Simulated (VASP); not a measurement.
# TiPd (P4/mmm) in VASP: further runs, part 2 of 3

VASP 6.6.1. The steps go on from the part before.

### 3 Single point, r2SCAN+D3(BJ)

This run uses another cell than the first one, of 14.16 Å³/atom, 1.028 times its volume.

The input, POSCAR:

```
TiPd
1.0
    2.7425049421      0.0000000000      0.0000000000
    0.0000000000      2.7425049421      0.0000000000
    0.0000000000      0.0000000000      3.7665980328
Ti Pd
1 1
Direct
    0.0000000000      0.0000000000      0.0000000000
    0.5000000000      0.5000000000      0.5000000000
```

The input, INCAR.step1:

```
SYSTEM = TiPd
ALGO = Normal
EDIFF = 1E-4
ENCUT = 520
GGA = PE
ISMEAR = 1
LASPH = .TRUE.
LCHARG = .FALSE.
LREAL = .FALSE.
LWAVE = .TRUE.
NBANDS = 18
NELM = 100
PREC = Accurate
SIGMA = 0.01
```

The input, INCAR.step2:

```
SYSTEM = TiPd
ALGO = Normal
EDIFF = 1E-7
ENCUT = 520
ISIF = 2
ISMEAR = 1
ISTART = 1
IVDW = 12
LASPH = .TRUE.
LCHARG = .FALSE.
LMIXTAU = .TRUE.
LREAL = .FALSE.
LWAVE = .FALSE.
METAGGA = R2SCAN
NBANDS = 18
NELM = 100
PREC = Accurate
SIGMA = 0.01
VDW_A1 = 0.49484001
VDW_A2 = 5.73083694
VDW_S6 = 1.0
VDW_S8 = 0.78981345
```

The input, KPOINTS:

```
k-points
0
G
  8 8 6
  0 0 0
```

Potentials or basis: VASP PAW PBE potentials, release 64 (Ti_sv, Pd).

On the command line:

```console
> cat potpaw_PBE.64/Ti_sv/POTCAR potpaw_PBE.64/Pd/POTCAR > POTCAR
> cp INCAR.step1 INCAR
> mpirun -np 1 vasp_std > vasp.out
> cp INCAR.step2 INCAR
> mpirun -np 1 vasp_std > vasp.out
```

OUTCAR:

```text
SYSTEM = TiPd
   EDIFF = 1E-7
   ENCUT = 520
   ISIF = 2
   ISMEAR = 1
   ISTART = 1
   IVDW = 12
   LASPH = .TRUE.
   LREAL = .FALSE.
   METAGGA = R2SCAN
   NELM = 100
   PREC = Accurate
 IVDW          = 12

 ion  position               nearest neighbor table
   1  0.000  0.000  0.000-   2 2.70   2 2.70   2 2.70   2 2.70   2 2.70   2 2.70   2 2.70   2 2.70

   2  0.500  0.500  0.500-   1 2.70   1 2.70   1 2.70   1 2.70   1 2.70   1 2.70   1 2.70   1 2.70

  LATTYP: Found a simple tetragonal cell.
 ALAT       =     2.7425049421
 C/A-ratio  =     1.3734152216

  Lattice vectors:

 A1 = (   2.7425049421,   0.0000000000,   0.0000000000)
 A2 = (   0.0000000000,   2.7425049421,   0.0000000000)
 A3 = (   0.0000000000,   0.0000000000,   3.7665980328)

Analysis of symmetry for initial positions (statically):
=====================================================================
 Subroutine PRICEL returns:
 Original cell was already a primitive cell.

 Routine SETGRP: Setting up the symmetry group for a
 simple tetragonal supercell.

 Subroutine GETGRP returns: Found 16 space group operations
 (whereof 16 operations were pure point group operations)
 out of a pool of 16 trial point group operations.

The static configuration has the point symmetry D_4h.

Analysis of symmetry for dynamics (positions and initial velocities):
=====================================================================
 Subroutine PRICEL returns:
 Original cell was already a primitive cell.

 Routine SETGRP: Setting up the symmetry group for a
 simple tetragonal supercell.

 Subroutine GETGRP returns: Found 16 space group operations
 (whereof 16 operations were pure point group operations)
 out of a pool of 16 trial point group operations.

The dynamic configuration has the point symmetry D_4h.

 Subroutine INISYM returns: Found 16 space group operations
 (whereof 16 operations are pure point group operations),
 and found     1 'primitive' translations

----------------------------------------------------------------------------------------

                                     Primitive cell

  volume of cell :      28.3298

  direct lattice vectors                    reciprocal lattice vectors
     2.742504942  0.000000000  0.000000000     0.364630154  0.000000000  0.000000000
     0.000000000  2.742504942  0.000000000     0.000000000  0.364630154  0.000000000
     0.000000000  0.000000000  3.766598033     0.000000000  0.000000000  0.265491563

  length of vectors
     2.742504942  2.742504942  3.766598033     0.364630154  0.364630154  0.265491563

  position of ions in fractional coordinates (direct lattice)
     0.000000000  0.000000000  0.000000000
     0.500000000  0.500000000  0.500000000

  ion indices of the primitive-cell ions
   primitive index   ion index
                 1           1
                 2           2

----------------------------------------------------------------------------------------

 KPOINTS: k-points

Automatic generation of k-mesh.
 Grid dimensions read from file:
 generate k-points for:    8    8    6

 Generating k-lattice:

  Cartesian coordinates                     Fractional coordinates (reciprocal lattice)
     0.045578769  0.000000000  0.000000000     0.125000000  0.000000000  0.000000000
     0.000000000  0.045578769  0.000000000     0.000000000  0.125000000  0.000000000
     0.000000000  0.000000000  0.044248594     0.000000000  0.000000000  0.166666667

  Length of vectors
     0.045578769  0.045578769  0.044248594

  Shift w.r.t. Gamma in fractional coordinates (k-lattice)
     0.000000000  0.000000000  0.000000000

 Subroutine IBZKPT returns following result:
 ===========================================

 Found     60 irreducible k-points:

 Following reciprocal coordinates:
            Coordinates               Weight
  0.000000  0.000000  0.000000      1.000000
  0.125000  0.000000  0.000000      4.000000
  0.250000  0.000000  0.000000      4.000000
  0.375000  0.000000  0.000000      4.000000
  0.500000  0.000000  0.000000      2.000000
  0.125000  0.125000  0.000000      4.000000
[... 16 lines left out ...]
  0.375000  0.125000  0.166667     16.000000
  0.500000  0.125000  0.166667      8.000000
 [... further k-points ...]
   k-points           NKPTS =     60   k-points in BZ     NKDIM =     60   number of bands    NBANDS=     18
   number of dos      NEDOS =    301   number of ions     NIONS =      2
   total plane-waves  NPLWV =  11200
   dimension x,y,z NGX =    20 NGY =   20 NGZ =   28
   dimension x,y,z NGXF=    40 NGYF=   40 NGZF=   56
   ions per type =               1   1
   NGX,Y,Z   is equivalent  to a cutoff of  12.12, 12.12, 12.36 a.u.
   NGXF,Y,Z  is equivalent  to a cutoff of  24.25, 24.25, 24.72 a.u.
 SYSTEM =  TiPd
   PREC   = accura    normal or accurate (medium, high low for compatibility)
   ISTART =      1    job   : 0-new  1-cont  2-samecut
   ICHARG =      0    charge: 1-file 2-atom 10-const
   ISPIN  =      1    spin polarized calculation?
   LNONCOLLINEAR =      F non collinear calculations
   LSORBIT =      F    spin-orbit coupling
   LASPH  =      T    aspherical Exc in radial PAW
   ENCUT  =  520.0 eV  38.22 Ry    6.18 a.u.   5.10  5.10  7.00*2*pi/ulx,y,z
   NELM   =    100;   NELMIN=  2; NELMDL=  0     # of ELM steps
   EDIFF  = 0.1E-06   stopping-criterion for ELM
   LREAL  =      F    real-space projection
   EDIFFG = 0.1E-05   stopping-criterion for IOM
   NSW    =      0    number of steps for IOM
   IBRION =     -1    ionic relax: 0-MD 1-quasi-New 2-CG
   NFREE  =      0    steps in history (QN), initial steepest desc. (CG)
   ISIF   =      2    stress and relaxation
   ISYM   =      2    0-nonsym 1-usesym 2-fastsym
   POTIM  = 0.5000    time-step for ionic-motion
   TEBEG  =    0.0;   TEEND  =   0.0 temperature during run
   PSTRESS=    0.0 pullay stress
   NELECT =      22.0000    total number of electrons
   NUPDOWN=      -1.0000    fix difference up-down
   EMIN   =  10.00;   EMAX   =-10.00  energy-range for DOS
   EFERMI =   0.00;   METHOD = LEGACY
   ISMEAR =     1;   SIGMA  =   0.01  broadening in eV -4-tet -1-fermi 0-gaus
   EFERMI_NEDOS =   21; number of points for ismear=-14 and -15
   IALGO  =     38    algorithm
   IMIX   =      4    mixing-type and parameters
     AMIX     =   0.40;   BMIX     =  1.00
     AMIX_MAG =   1.60;   BMIX_MAG =  1.00
  volume/ion in A,a.u.               =      14.16        95.59
  Fermi-wavevector in a.u.,A,eV,Ry     =   1.504762  2.843587 30.807772  2.264307
  Thomas-Fermi vector in A             =   2.615699
   LORBIT       =      0    0 simple, 1 ext, 2 COOP (PROOUT), +10 PAW based schemes
   METAGGA = R2SCAN    functional components
   LHFCALC =     F    Hartree Fock is set to
   AEXX    =    0.0000 exact exchange contribution
   IVDW    =    12    specifies the selected vdW correction
   LEPSILON=     F    determine dielectric tensor
   LRPA    =     F    only Hartree local field effects (RPA)
 non-spin polarized calculation
 Methfessel and Paxton  Order N= 1 SIGMA  =   0.01
  energy-cutoff  :      520.00
  volume of cell :       28.33
 maximum number of plane-waves:       784
   NGX = 11   NGY = 11   NGZ = 15

 number of electron      22.0000012 magnetization

 Free energy of the ion-electron system (eV)
  ---------------------------------------------------
  ext. energy  EPLUGINS =         0.00000000
  ---------------------------------------------------
  free energy    TOTEN  =       -36.84082104 eV

  energy without entropy =      -36.84076761  energy(sigma->0) =      -36.84080323

 E-fermi :  11.2687     XC(G=0): -14.0898

 val. band max:       11.2225466581   @ k =   0.3750   0.1250   0.0000
 cond. band min:      11.2689386451   @ k =   0.2500   0.1250   0.0000
 fundamental gap:      0.0463919870
 Fermi energy:        11.2686834095

 k-point     1 :       0.0000    0.0000    0.0000
  band No.  band energies     occupation
      1     -48.0967      2.00000
      2     -23.3726      2.00000
      3     -22.9593      2.00000
      4     -22.9593      2.00000
      5       3.1148      2.00000
      6       4.9645      2.00000
[... 10 lines left out ...]
     17      23.7126      0.00000
     18      24.4008      0.00000
[... 463 lines left out ...]
 k-point    24 :       0.5000    0.1250    0.1667
  band No.  band energies     occupation
      1     -47.9993      2.00000
      2     -23.5887      2.00000
      3     -23.3035      2.00000
      4     -22.9944      2.00000
      5       5.8194      2.00000
      6       6.1415      2.00000
[... 10 lines left out ...]
     17      21.7781      0.00000
     18      23.0092      0.00000

 [... further k-points ...]

------------------------ aborting loop because EDIFF is reached ----------------------------------------

 Edisp (eV)   -0.67609

 E8    (eV) :    -0.2468

  FORCE on cell =-STRESS in cart. coord.  units (eV):
  Direction    XX          YY          ZZ          XY          YZ          ZX
  --------------------------------------------------------------------------------------
  -------------------------------------------------------------------------------------
  Total       2.23513     2.23513     2.15375     0.00000    -0.00000    -0.00000
  in kB     126.40635   126.40635   121.80380     0.00000    -0.00000    -0.00000
  external pressure =      124.87 kB  Pullay stress =        0.00 kB

 VOLUME and BASIS-vectors are now :
 -----------------------------------------------------------------------------
  energy-cutoff  :      520.00
  volume of cell :       28.33
      direct lattice vectors                 reciprocal lattice vectors
     2.742504942  0.000000000  0.000000000     0.364630154  0.000000000  0.000000000
     0.000000000  2.742504942  0.000000000     0.000000000  0.364630154  0.000000000
     0.000000000  0.000000000  3.766598033     0.000000000  0.000000000  0.265491563

 POSITION                                       TOTAL-FORCE (eV/Angst)
 -----------------------------------------------------------------------------------
      0.00000      0.00000      0.00000         0.000000      0.000000      0.000000
      1.37125      1.37125      1.88330         0.000000      0.000000      0.000000
 -----------------------------------------------------------------------------------
    total drift:                               -0.000000      0.000000      0.000000

  FREE ENERGIE OF THE ION-ELECTRON SYSTEM (eV)
  ---------------------------------------------------
  free  energy   TOTEN  =       -37.5169095385 eV

  energy  without entropy=      -37.5168561094  energy(sigma->0) =      -37.51689173
```

Run time: 84 s. Hardware: 1 thread of Intel Xeon 6975P-C, shared host; peak memory 0.17 GiB.

Results:

```yaml
Free_energy: -37.5169 eV
Pressure: 12.5 GPa
Band_gap_on_the_k_mesh: zero (band 11 reaches 13.85 eV, above the bottom of band 12 at 9.88 eV)
Dispersion_energy_per_atom: -0.338 eV
```

Stress tensor (GPa, compression positive):
```
12.64  0.00  0.00
 0.00 12.64  0.00
 0.00  0.00 12.18
```

Levels at points of the mesh, in eV from the Fermi level:
```tsv
k point	band 9	band 10	band 11	band 12	band 13	band 14
(0.00, 0.00, 0.00)	-3.46	-2.23	-0.64	0.75	3.08	3.08
(0.50, 0.00, 0.00)	-3.03	-2.87	-1.07	-0.63	1.38	1.59
(0.50, 0.50, 0.00)	-1.03	0.50	2.58	2.58	2.71	2.71
(0.00, 0.00, 0.50)	-3.14	-3.08	-2.16	-1.39	1.26	1.89
(0.50, 0.00, 0.50)	-3.40	-0.07	0.07	0.12	0.39	2.55
(0.50, 0.50, 0.50)	-2.66	-1.34	-1.34	-1.03	2.40	4.28
```

Caveat: three body term missing; the PAW data sets were made with another functional, which shifts forces and pressure a little; pairwise dispersion overbinds metals, which lowers pressure and volume.

### 4 Single point, r2SCAN+D3(BJ)

This run uses another cell than the first one, of 14.55 Å³/atom, 1.056 times its volume.

The input, POSCAR:

```
TiPd
1.0
    2.7669928890      0.0000000000      0.0000000000
    0.0000000000      2.7669928890      0.0000000000
    0.0000000000      0.0000000000      3.8002301520
Ti Pd
1 1
Direct
    0.0000000000      0.0000000000      0.0000000000
    0.5000000000      0.5000000000      0.5000000000
```

The input, INCAR.step1:

```
PREC     = Accurate       # precision mode
ENCUT    = 520            # plane-wave cutoff, eV
ISMEAR   = 1              # smearing method
SIGMA    = 0.01           # smearing width, eV
LREAL    = F              # projectors in reciprocal space
LASPH    = T              # aspherical terms in the spheres
NELM     = 100            # most SCF steps
NBANDS   = 18             # bands
GGA      = PE             # functional
ALGO     = Normal         # electronic algorithm
EDIFF    = 1E-4           # SCF threshold, eV
LWAVE    = T              # write WAVECAR
LCHARG   = F              # write CHGCAR
```

The input, INCAR.step2:

```
PREC     = Accurate       # precision mode
ENCUT    = 520            # plane-wave cutoff, eV
EDIFF    = 1E-6           # SCF threshold, eV
ISMEAR   = 1              # smearing method
SIGMA    = 0.01           # smearing width, eV
LREAL    = F              # projectors in reciprocal space
LASPH    = T              # aspherical terms in the spheres
NELM     = 100            # most SCF steps
ALGO     = Normal         # electronic algorithm
ISIF     = 2              # what is computed and relaxed
LWAVE    = F              # write WAVECAR
LCHARG   = F              # write CHGCAR
METAGGA  = R2SCAN         # meta-GGA
LMIXTAU  = T            
IVDW     = 12             # dispersion correction
VDW_S6   = 1.0          
VDW_S8   = 0.78981345   
VDW_A1   = 0.49484001   
VDW_A2   = 5.73083694   
NBANDS   = 18             # bands
ISTART   = 1
```

The input, KPOINTS:

```
Automatic mesh
0
Gamma
  8 8 6
```

Potentials or basis: VASP PAW PBE potentials, release 64 (Ti_sv, Pd).

On the command line:

```console
> cat potpaw_PBE.64/Ti_sv/POTCAR potpaw_PBE.64/Pd/POTCAR > POTCAR
> cp INCAR.step1 INCAR
> mpirun -np 1 vasp_std > vasp.out
> cp INCAR.step2 INCAR
> mpirun -np 1 vasp_std > vasp.out
```

OUTCAR:

```text
PREC = Accurate
   ENCUT = 520
   EDIFF = 1E-6
   ISMEAR = 1
   LREAL = F
   LASPH = T
   NELM = 100
   ISIF = 2
   METAGGA = R2SCAN
   IVDW = 12
   ISTART = 1
 IVDW          = 12

 ion  position               nearest neighbor table
   1  0.000  0.000  0.000-   2 2.73   2 2.73   2 2.73   2 2.73   2 2.73   2 2.73   2 2.73   2 2.73

   2  0.500  0.500  0.500-   1 2.73   1 2.73   1 2.73   1 2.73   1 2.73   1 2.73   1 2.73   1 2.73

  LATTYP: Found a simple tetragonal cell.
[... 697 lines left out ...]
------------------------ aborting loop because EDIFF is reached ----------------------------------------

 Edisp (eV)   -0.65811

 E8    (eV) :    -0.2403

  FORCE on cell =-STRESS in cart. coord.  units (eV):
  Direction    XX          YY          ZZ          XY          YZ          ZX
  --------------------------------------------------------------------------------------
  -------------------------------------------------------------------------------------
  Total       1.26086     1.26086     1.07963     0.00000     0.00000     0.00000
  in kB      69.43055    69.43055    59.45097     0.00000     0.00000     0.00000
  external pressure =       66.10 kB  Pullay stress =        0.00 kB

 VOLUME and BASIS-vectors are now :
 -----------------------------------------------------------------------------
  energy-cutoff  :      520.00
  volume of cell :       29.10
      direct lattice vectors                 reciprocal lattice vectors
     2.766992889  0.000000000  0.000000000     0.361403169  0.000000000  0.000000000
     0.000000000  2.766992889  0.000000000     0.000000000  0.361403169  0.000000000
     0.000000000  0.000000000  3.800230152     0.000000000  0.000000000  0.263141957

 POSITION                                       TOTAL-FORCE (eV/Angst)
 -----------------------------------------------------------------------------------
      0.00000      0.00000      0.00000         0.000000      0.000000      0.000000
      1.38350      1.38350      1.90012         0.000000      0.000000      0.000000
 -----------------------------------------------------------------------------------
    total drift:                                0.000000      0.000000     -0.000000

  FREE ENERGIE OF THE ION-ELECTRON SYSTEM (eV)
  ---------------------------------------------------
  free  energy   TOTEN  =       -37.5626891270 eV

  energy  without entropy=      -37.5626587309  energy(sigma->0) =      -37.56267899
```

OUTCAR.step1:

```text
PREC = Accurate
   ENCUT = 520
   ISMEAR = 1
   LREAL = F
   LASPH = T
[... 727 lines left out ...]
 -----------------------------------------------------------------------------------
      0.00000      0.00000      0.00000         0.000000      0.000000      0.000000
      1.38350      1.38350      1.90012         0.000000      0.000000      0.000000
 -----------------------------------------------------------------------------------
    total drift:                                0.000000      0.000000     -0.000000

  FREE ENERGIE OF THE ION-ELECTRON SYSTEM (eV)
  ---------------------------------------------------
  free  energy   TOTEN  =       -14.0154683497 eV

  energy  without entropy=      -14.0153785092  energy(sigma->0) =      -14.01543840
```

It took 71 s on 1 thread of Intel Xeon 6975P-C, shared host; peak memory 0.18 GiB.

Results:

```
Free energy                : -37.5627 eV
Pressure                   : 6.6 GPa
Band gap on the k mesh     : zero (band 11 reaches 13.34 eV, above the bottom of band 12 at 9.54 eV)
Dispersion energy per atom : -0.329 eV
```

Levels at points of the mesh, in eV from the Fermi level:
```
           k point  band 8  band 9  band 10  band 11  band 12  band 13  band 14  band 15
(0.00, 0.00, 0.00)   -3.35   -3.35    -2.17    -0.61     0.73     2.97     2.97     3.28
(0.50, 0.00, 0.00)   -3.34   -2.97    -2.78    -1.02    -0.57     1.30     1.55     2.36
(0.50, 0.50, 0.00)   -5.46   -1.03     0.47     2.48     2.48     2.63     2.63     2.89
(0.00, 0.00, 0.50)   -3.05   -3.05    -3.01    -2.10    -1.32     1.24     1.84     1.84
(0.50, 0.00, 0.50)   -3.65   -3.29    -0.06     0.05     0.14     0.34     2.46     2.96
(0.50, 0.50, 0.50)   -2.79   -2.56    -1.28    -1.28    -1.02     2.34     4.14     9.10
```

Caveat: three body term missing; the PAW data sets were made with another functional, which shifts forces and pressure a little; pairwise dispersion overbinds metals, which lowers pressure and volume.

(Continued in part 3 of 3.)
